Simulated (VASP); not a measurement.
# Zr3Ag (Pm-3m) in VASP: notebook

Aim: see how the results for Zr3Ag move with the level of theory and the settings. Levels: PBEsol, BLYP+D3(BJ), LDA. Tasks: single point, relaxation of cell and atoms.

All numbers are computed with VASP 6.6.1; they aren't measurements. Logs are shortened: lines on timing, memory, paths and dates and some standing lists are left out, and cuts for length are marked.

## Step 1: The cell of the first run

It takes space group Pm-3m (No. 221, cubic). Conventional cell: a = 4.339 Å, b = 4.339 Å, c = 4.339 Å, α = 90.00°, β = 90.00°, γ = 90.00°. Zr (site symmetry 4/mmm) has 8 Zr at 3.07 Å and 4 Ag at 3.07 Å within 4.0 Å. Ag (site symmetry m-3m) has 12 Zr at 3.07 Å within 4.0 Å.

## Step 2: Single point, PBEsol

INCAR

```
SYSTEM = Zr3Ag
  PREC = Accurate
  ENCUT = 520
  EDIFF = 1E-7
  ISMEAR = 1
  SIGMA = 0.15
  LREAL = .False.
  LASPH = .True.
  NELM = 80
  ALGO = Normal
  ISIF = 2
  LWAVE = .False.
  LCHARG = .False.
  GGA = PS
  NBANDS = 32
```

KPOINTS

```
Automatic mesh
0
Gamma
  5 5 5
  0 0 0
```

POSCAR

```
Zr3Ag
1.0
    4.3392472918      0.0000000000      0.0000000000
    0.0000000000      4.3392472918      0.0000000000
    0.0000000000      0.0000000000      4.3392472918
Zr Ag
3 1
Direct
    0.5000000000      0.5000000000      0.0000000000
    0.0000000000      0.5000000000      0.5000000000
    0.5000000000      0.0000000000      0.5000000000
    0.0000000000      0.0000000000      0.0000000000
```

Potentials or basis: VASP PAW PBE potentials, release 64 (Zr_sv, Ag).

Launch:

```sh
cat potpaw_PBE.64/Zr_sv/POTCAR potpaw_PBE.64/Ag/POTCAR > POTCAR
mpirun -np 1 vasp_std > vasp.out
```

OUTCAR:

```text
SYSTEM = Zr3Ag
   PREC = Accurate
   ENCUT = 520
   EDIFF = 1E-7
   ISMEAR = 1
   LREAL = .False.
   LASPH = .True.
   NELM = 80
   ISIF = 2
   GGA = PS

 ion  position               nearest neighbor table
   1  0.500  0.500  0.000-   2 3.07   3 3.07   4 3.07   2 3.07   3 3.07   3 3.07   4 3.07   3 3.07
                             2 3.07   4 3.07   2 3.07   4 3.07
   2  0.000  0.500  0.500-   1 3.07   3 3.07   4 3.07   1 3.07   4 3.07   3 3.07   4 3.07   4 3.07
                             1 3.07   3 3.07   1 3.07   3 3.07
   3  0.500  0.000  0.500-   1 3.07   2 3.07   4 3.07   1 3.07   4 3.07   1 3.07   2 3.07   1 3.07
                             2 3.07   4 3.07   4 3.07   2 3.07
   4  0.000  0.000  0.000-   1 3.07   2 3.07   3 3.07   2 3.07   3 3.07   1 3.07   2 3.07   2 3.07
                             1 3.07   3 3.07   3 3.07   1 3.07

  LATTYP: Found a simple cubic cell.
 ALAT       =     4.3392472918

  Lattice vectors:

 A1 = (   4.3392472918,   0.0000000000,   0.0000000000)
 A2 = (   0.0000000000,   4.3392472918,   0.0000000000)
 A3 = (   0.0000000000,   0.0000000000,   4.3392472918)

Analysis of symmetry for initial positions (statically):
=====================================================================
 Subroutine PRICEL returns:
 Original cell was already a primitive cell.

 Routine SETGRP: Setting up the symmetry group for a
 simple cubic supercell.

 Subroutine GETGRP returns: Found 48 space group operations
 (whereof 48 operations were pure point group operations)
 out of a pool of 48 trial point group operations.

The static configuration has the point symmetry O_h .

Analysis of symmetry for dynamics (positions and initial velocities):
=====================================================================
 Subroutine PRICEL returns:
 Original cell was already a primitive cell.

 Routine SETGRP: Setting up the symmetry group for a
 simple cubic supercell.

 Subroutine GETGRP returns: Found 48 space group operations
 (whereof 48 operations were pure point group operations)
 out of a pool of 48 trial point group operations.

The dynamic configuration has the point symmetry O_h .

 Subroutine INISYM returns: Found 48 space group operations
 (whereof 48 operations are pure point group operations),
 and found     1 'primitive' translations

----------------------------------------------------------------------------------------

                                     Primitive cell

  volume of cell :      81.7040

  direct lattice vectors                    reciprocal lattice vectors
     4.339247292  0.000000000  0.000000000     0.230454715  0.000000000  0.000000000
     0.000000000  4.339247292  0.000000000     0.000000000  0.230454715  0.000000000
     0.000000000  0.000000000  4.339247292     0.000000000  0.000000000  0.230454715
[... 79 lines left out ...]
   ISIF   =      2    stress and relaxation
   ISYM   =      2    0-nonsym 1-usesym 2-fastsym
   POTIM  = 0.5000    time-step for ionic-motion
   TEBEG  =    0.0;   TEEND  =   0.0 temperature during run
   PSTRESS=    0.0 pullay stress
   NELECT =      47.0000    total number of electrons
   NUPDOWN=      -1.0000    fix difference up-down
   EMIN   =  10.00;   EMAX   =-10.00  energy-range for DOS
   EFERMI =   0.00;   METHOD = LEGACY
   ISMEAR =     1;   SIGMA  =   0.15  broadening in eV -4-tet -1-fermi 0-gaus
   EFERMI_NEDOS =   21; number of points for ismear=-14 and -15
   IALGO  =     38    algorithm
   IMIX   =      4    mixing-type and parameters
     AMIX     =   0.40;   BMIX     =  1.00
     AMIX_MAG =   1.60;   BMIX_MAG =  1.00
  volume/ion in A,a.u.               =      20.43       137.84
  Fermi-wavevector in a.u.,A,eV,Ry     =   1.361527  2.572914 25.221893  1.853757
  Thomas-Fermi vector in A             =   2.488096
   LORBIT       =      0    0 simple, 1 ext, 2 COOP (PROOUT), +10 PAW based schemes
   GGA     = PS    functional components
   LHFCALC =     F    Hartree Fock is set to
   AEXX    =    0.0000 exact exchange contribution
   IVDW    =     0    specifies the selected vdW correction
   LEPSILON=     F    determine dielectric tensor
   LRPA    =     F    only Hartree local field effects (RPA)
 non-spin polarized calculation
 Methfessel and Paxton  Order N= 1 SIGMA  =   0.15
  energy-cutoff  :      520.00
  volume of cell :       81.70
 maximum number of plane-waves:      2230
   NGX = 17   NGY = 17   NGZ = 17

 number of electron      46.9999997 magnetization

 Free energy of the ion-electron system (eV)
  ---------------------------------------------------
  ext. energy  EPLUGINS =         0.00000000
  ---------------------------------------------------
  free energy    TOTEN  =       -30.57601171 eV

  energy without entropy =      -30.57111992  energy(sigma->0) =      -30.57438111

 E-fermi :   9.1977     XC(G=0): -11.7425

 val. band max:        9.1751425567   @ k =   0.4000   0.2000   0.2000
 cond. band min:       9.3050865627   @ k =   0.4000   0.4000   0.4000
 fundamental gap:      0.1299440060
 Fermi energy:         9.1977034321

 k-point     1 :       0.0000    0.0000    0.0000
  band No.  band energies     occupation
      1     -39.1551      2.00000
      2     -38.9185      2.00000
      3     -38.9185      2.00000
      4     -17.6124      2.00000
      5     -17.6124      2.00000
      6     -17.6124      2.00000
[... 339 lines left out ...]
     31      13.1008      0.00000
     32      13.3067      0.00000

------------------------ aborting loop because EDIFF is reached ----------------------------------------

  FORCE on cell =-STRESS in cart. coord.  units (eV):
  Direction    XX          YY          ZZ          XY          YZ          ZX
  --------------------------------------------------------------------------------------
  -------------------------------------------------------------------------------------
  Total        0.0250350      0.0250350      0.0250350      0.0000000     -0.0000000      0.0000000
  in kB        0.4909255      0.4909255      0.4909255      0.0000000     -0.0000000      0.0000000
  external PRESSURE =       0.4909255 kB  Pullay stress =       0.0000000 kB

 VOLUME and BASIS-vectors are now :
 -----------------------------------------------------------------------------
  energy-cutoff  :      520.00
  volume of cell :       81.70
      direct lattice vectors                 reciprocal lattice vectors
     4.339247292  0.000000000  0.000000000     0.230454715  0.000000000  0.000000000
     0.000000000  4.339247292  0.000000000     0.000000000  0.230454715  0.000000000
     0.000000000  0.000000000  4.339247292     0.000000000  0.000000000  0.230454715

 POSITION                                       TOTAL-FORCE (eV/Angst)
 -----------------------------------------------------------------------------------
      2.16962      2.16962      0.00000         0.000000      0.000000      0.000000
      0.00000      2.16962      2.16962         0.000000      0.000000      0.000000
      2.16962      0.00000      2.16962         0.000000      0.000000      0.000000
      0.00000      0.00000      0.00000         0.000000      0.000000      0.000000
 -----------------------------------------------------------------------------------
    total drift:                                0.000000     -0.000000     -0.000000

  FREE ENERGIE OF THE ION-ELECTRON SYSTEM (eV)
  ---------------------------------------------------
  free  energy   TOTEN  =       -30.5760117104 eV

  energy  without entropy=      -30.5711199164  energy(sigma->0) =      -30.57438111
```

OSZICAR:

```text
N       E                     dE             d eps       ncg     rms          rms(c)
DAV:   1     0.455674612548E+03    0.45567E+03   -0.24356E+04   640   0.146E+03
DAV:   2     0.159737872972E+01   -0.45408E+03   -0.43999E+03   728   0.428E+02
DAV:   3    -0.310675651482E+02   -0.32665E+02   -0.31475E+02  1144   0.862E+01
DAV:   4    -0.326771547107E+02   -0.16096E+01   -0.16052E+01   832   0.193E+01
DAV:   5    -0.327314904851E+02   -0.54336E-01   -0.54328E-01   944   0.304E+00    0.222E+01
DAV:   6    -0.310102485719E+02    0.17212E+01   -0.84263E+00   728   0.214E+01    0.104E+01
DAV:   7    -0.306190997428E+02    0.39115E+00   -0.18850E+00   808   0.900E+00    0.383E+00
DAV:   8    -0.305760008951E+02    0.43099E-01   -0.26964E-01   872   0.297E+00    0.981E-01
DAV:   9    -0.305759795663E+02    0.21329E-04   -0.26306E-02   784   0.120E+00    0.523E-01
DAV:  10    -0.305760112013E+02   -0.31635E-04   -0.59951E-03   792   0.630E-01    0.653E-02
DAV:  11    -0.305760046786E+02    0.65228E-05   -0.31881E-04   888   0.885E-02    0.291E-02
DAV:  12    -0.305760134396E+02   -0.87611E-05   -0.12195E-05   840   0.248E-02    0.118E-02
DAV:  13    -0.305760117969E+02    0.16428E-05   -0.29910E-06   776   0.143E-02    0.186E-03
DAV:  14    -0.305760116365E+02    0.16037E-06   -0.26830E-07   736   0.249E-03    0.772E-04
DAV:  15    -0.305760117104E+02   -0.73886E-07   -0.18226E-08   456   0.100E-03
   1 F= -.30576012E+02 E0= -.30574381E+02  d E =-.489179E-02
```

It took 24 s on 1 thread of Intel Xeon Platinum 8259CL at 2.50GHz (Skylake/Cascade Lake), shared host; peak memory 0.18 GiB.

What came out:

```
Free energy            : -30.5760 eV
Pressure               : 0.0 GPa
Band gap on the k mesh : zero (an odd number of electrons rules out a gap without spin polarisation)
```

Levels at points of the mesh, in eV from the Fermi level:
```
           k point  band 21  band 22  band 23  band 24  band 25  band 26  band 27  band 28
(0.00, 0.00, 0.00)    -0.90    -0.90    -0.32    -0.32     2.96     2.96     2.96     3.44
```

Caveat: the PAW data sets were made with another functional, which shifts forces and pressure a little.

## Step 3: Relaxation of cell and atoms, BLYP+D3(BJ)

This run uses another cell than the first one, of 21.54 Å³/atom.

INCAR

```
PREC     = Accurate       # precision mode
ENCUT    = 600            # plane-wave cutoff, eV
EDIFF    = 1E-7           # SCF threshold, eV
ISMEAR   = 1              # smearing method
SIGMA    = 0.15           # smearing width, eV
LREAL    = F              # projectors in reciprocal space
LASPH    = T              # aspherical terms in the spheres
NELM     = 80             # most SCF steps
ALGO     = Normal         # electronic algorithm
ISIF     = 3              # what is computed and relaxed
LWAVE    = F              # write WAVECAR
LCHARG   = F              # write CHGCAR
GGA      = B5             # functional
ALDAX    = 1.0          
AGGAX    = 1.0          
AGGAC    = 1.0          
ALDAC    = 0.0          
IVDW     = 12             # dispersion correction
VDW_S6   = 1.0          
VDW_S8   = 2.6996       
VDW_A1   = 0.4298       
VDW_A2   = 4.2359       
IBRION   = 2              # ionic algorithm
NSW      = 80             # ionic steps
EDIFFG   = -0.05          # ionic threshold
```

KPOINTS

```
Automatic mesh
0
Gamma
  5 5 5
```

POSCAR

```
Zr3Ag
1.0
    4.4164950000      0.0000000000      0.0000000000
    0.0000000000      4.4164950000      0.0000000000
    0.0000000000      0.0000000000      4.4164950000
Zr Ag
3 1
Direct
    0.5000000000      0.5000000000      0.0000000000
    0.0000000000      0.5000000000      0.5000000000
    0.5000000000      0.0000000000      0.5000000000
    0.0000000000      0.0000000000      0.0000000000
```

Potentials or basis: VASP PAW PBE potentials, release 64 (Zr_sv, Ag).

Launch:

```sh
cat potpaw_PBE.64/Zr_sv/POTCAR potpaw_PBE.64/Ag/POTCAR > POTCAR
mpirun -np 1 vasp_std > vasp.out
```

Wall time 2.7 min (1 thread of Intel Xeon Platinum 8259CL at 2.50GHz (Skylake/Cascade Lake), shared host); peak memory 0.23 GiB.

It converged, with:

```yaml
Free_energy: -29.3851 eV
Relaxed_volume: 20.11 Å³/atom
Relaxed_cell: a = 4.316 Å, b = 4.316 Å, c = 4.316 Å, α = 90.00°, β = 90.00°, γ = 90.00°
Space_group_after_relaxing_to_0.1_Å: Pm-3m (No. 221)
Energy_gained_by_relaxing: 31.4 meV/atom
Ionic_steps: 3
Pressure_after_relaxing: -0.1 GPa
Band_gap_on_the_k_mesh: zero (an odd number of electrons rules out a gap without spin polarisation)
Dispersion_energy_per_atom: -1.413 eV
```

The path:
```tsv
step	energy change (eV)	largest force (eV/Å)	pressure (GPa)	volume (Å³)
1	0.0000	0.0000	-6.58	86.15
2	-0.0180	0.0000	7.60	75.58
3	-0.1256	0.0000	-0.08	80.42
```

Final structure:
```
Zr Ag
1.0
     4.31641    0.00000    0.00000
     0.00000    4.31641    0.00000
     0.00000    0.00000    4.31641
Zr Ag
3 1
Direct
  0.50000 0.50000 0.00000
  0.00000 0.50000 0.50000
  0.50000 0.00000 0.50000
  0.00000 0.00000 0.00000
```

Levels at points of the mesh, in eV from the Fermi level:
```csv
k point,band 22,band 23,band 24,band 25,band 26,band 27
"(0.00, 0.00, 0.00)",-0.99,-0.32,-0.32,3.16,3.16,3.16
```

Caveat: the dispersion term is far too large for a dense solid, which distorts pressure and volume; the PAW data sets were made with another functional, which shifts forces and pressure a little.

## Step 4: Relaxation of cell and atoms, PBEsol

This run uses another cell than the first one, of 21.54 Å³/atom.

INCAR

```
PREC = Accurate
ENCUT = 600
EDIFF = 1E-7
ISMEAR = 1
SIGMA = 0.15
LREAL = F
LASPH = T
NELM = 60
ALGO = Normal
ISIF = 3
LWAVE = F
LCHARG = F
GGA = PS
IBRION = 2
NSW = 80
EDIFFG = -0.05
```

KPOINTS

```
regular mesh
0
Gamma
  5 5 5
```

POSCAR is that of step 3.

Launch:

```sh
cat potpaw_PBE.64/Zr_sv/POTCAR potpaw_PBE.64/Ag/POTCAR > POTCAR
mpirun -np 1 vasp_std > vasp.out
```

It took 88 s on 1 thread of Intel Xeon Platinum 8259CL at 2.50GHz (Skylake/Cascade Lake), shared host; peak memory 0.22 GiB.

Results (log left out):

```yaml
Free_energy: -30.5782 eV
Relaxed_volume: 20.45 Å³/atom
Relaxed_cell: a = 4.341 Å, b = 4.341 Å, c = 4.341 Å, α = 90.00°, β = 90.00°, γ = 90.00°
Space_group_after_relaxing_to_0.1_Å: Pm-3m (No. 221)
Energy_gained_by_relaxing: 18.1 meV/atom
Ionic_steps: 3
Pressure_after_relaxing: 0.0 GPa
Band_gap_on_the_k_mesh: zero (an odd number of electrons rules out a gap without spin polarisation)
```

The path:
| step | energy change (eV) | largest force (eV/Å) | pressure (GPa) | volume (Å³) |
| --- | --- | --- | --- | --- |
| 1 | 0.0000 | 0.0000 | -5.06 | 86.15 |
| 2 | -0.0072 | 0.0000 | 5.67 | 77.93 |
| 3 | -0.0723 | 0.0000 | -0.04 | 81.79 |

Final structure:
```
Zr Ag
1.0
     4.34083    0.00000    0.00000
     0.00000    4.34083    0.00000
     0.00000    0.00000    4.34083
Zr Ag
3 1
Direct
  0.50000 0.50000 0.00000
  0.00000 0.50000 0.50000
  0.50000 0.00000 0.50000
  0.00000 0.00000 0.00000
```

Levels at points of the mesh, in eV from the Fermi level:
```
           k point  band 22  band 23  band 24  band 25  band 26  band 27
(0.00, 0.00, 0.00)    -0.90    -0.32    -0.32     2.96     2.96     2.96
```

Caveat: the PAW data sets were made with another functional, which shifts forces and pressure a little.

## Step 5: Relaxation of cell and atoms, LDA

This run uses another cell than the first one, of 21.54 Å³/atom.

INCAR

```
PREC = Accurate
ENCUT = 600
EDIFF = 1E-6
ISMEAR = 1
SIGMA = 0.15
LREAL = False
LASPH = True
NELM = 80
ALGO = Normal
ISIF = 3
LWAVE = False
LCHARG = False
IBRION = 2
NSW = 80
EDIFFG = -0.05
```

KPOINTS is that of step 4.

POSCAR is that of step 4.

Potentials or basis: VASP PAW LDA potentials, release 64 (Zr_sv, Ag).

Launch:

```sh
cat potpaw_LDA.64/Zr_sv/POTCAR potpaw_LDA.64/Ag/POTCAR > POTCAR
mpirun -np 1 vasp_std > vasp.out
```

It took 68 s on 1 thread of Intel Xeon Platinum 8259CL at 2.50GHz (Skylake/Cascade Lake), shared host; peak memory 0.19 GiB.

The run converged. Its results:

| Property | Result |
| --- | --- |
| Free energy | -31.7753 eV |
| Relaxed volume | 19.87 Å³/atom |
| Relaxed cell | a = 4.300 Å, b = 4.300 Å, c = 4.300 Å, α = 90.00°, β = 90.00°, γ = 90.00° |
| Space group after relaxing (to 0.1 Å) | Pm-3m (No. 221) |
| Energy gained by relaxing | 45.2 meV/atom |
| Ionic steps | 3 |
| Pressure after relaxing | -0.1 GPa |
| Band gap on the k mesh | zero (an odd number of electrons rules out a gap without spin polarisation) |

The path:
```csv
step,energy change (eV),largest force (eV/Å),pressure (GPa),volume (Å³)
1,0.0000,0.0000,-8.03,86.15
2,0.0074,0.0000,10.72,73.38
3,-0.1806,0.0000,-0.12,79.48
```

Final structure:
```cif
data_structure
_symmetry_space_group_name_H-M 'P 1'
_symmetry_Int_Tables_number 1
_cell_length_a 4.2996
_cell_length_b 4.2996
_cell_length_c 4.2996
_cell_angle_alpha 90.000
_cell_angle_beta 90.000
_cell_angle_gamma 90.000
_cell_volume 79.48
loop_
_atom_site_label
_atom_site_type_symbol
_atom_site_fract_x
_atom_site_fract_y
_atom_site_fract_z
_atom_site_occupancy
Zr1 Zr 0.50000 0.50000 0.00000 1
Zr2 Zr 0.00000 0.50000 0.50000 1
Zr3 Zr 0.50000 0.00000 0.50000 1
Ag1 Ag 0.00000 0.00000 0.00000 1
```

Levels at points of the mesh, in eV from the Fermi level:
```tsv
k point	band 21	band 22	band 23	band 24	band 25	band 26	band 27	band 28
(0.00, 0.00, 0.00)	-0.94	-0.94	-0.32	-0.32	3.11	3.11	3.11	3.53
```

## Step 6: The runs side by side

```csv
task,level,potentials or basis,cell,cutoff (eV),gap on the mesh (eV),pressure (GPa),relaxed volume (Å³/atom)
single point,PBEsol,"VASP PAW PBE potentials, release 64 (Zr_sv, Ag)","a = 4.339 Å, 4 atoms",520,none,0.0,-
relaxation of cell and atoms,BLYP+D3(BJ),"VASP PAW PBE potentials, release 64 (Zr_sv, Ag)","relaxed from a = 4.416 Å, 4 atoms",600,none,-0.1,20.11
relaxation of cell and atoms,PBEsol,"VASP PAW PBE potentials, release 64 (Zr_sv, Ag)","relaxed from a = 4.416 Å, 4 atoms",600,none,0.0,20.45
relaxation of cell and atoms,LDA,"VASP PAW LDA potentials, release 64 (Zr_sv, Ag)","relaxed from a = 4.416 Å, 4 atoms",600,none,-0.1,19.87
```

Alike in all rows: no spin polarisation; k mesh 5 × 5 × 5; smearing methfessel-paxton 0.15 eV.

Caveats: the PAW data sets were made with another functional, which shifts forces and pressure a little (at least some runs); the dispersion term is far too large for a dense solid, which distorts pressure and volume (at least some runs).

Total energies depend on the potentials used, so only differences within one code and one set of settings carry meaning.
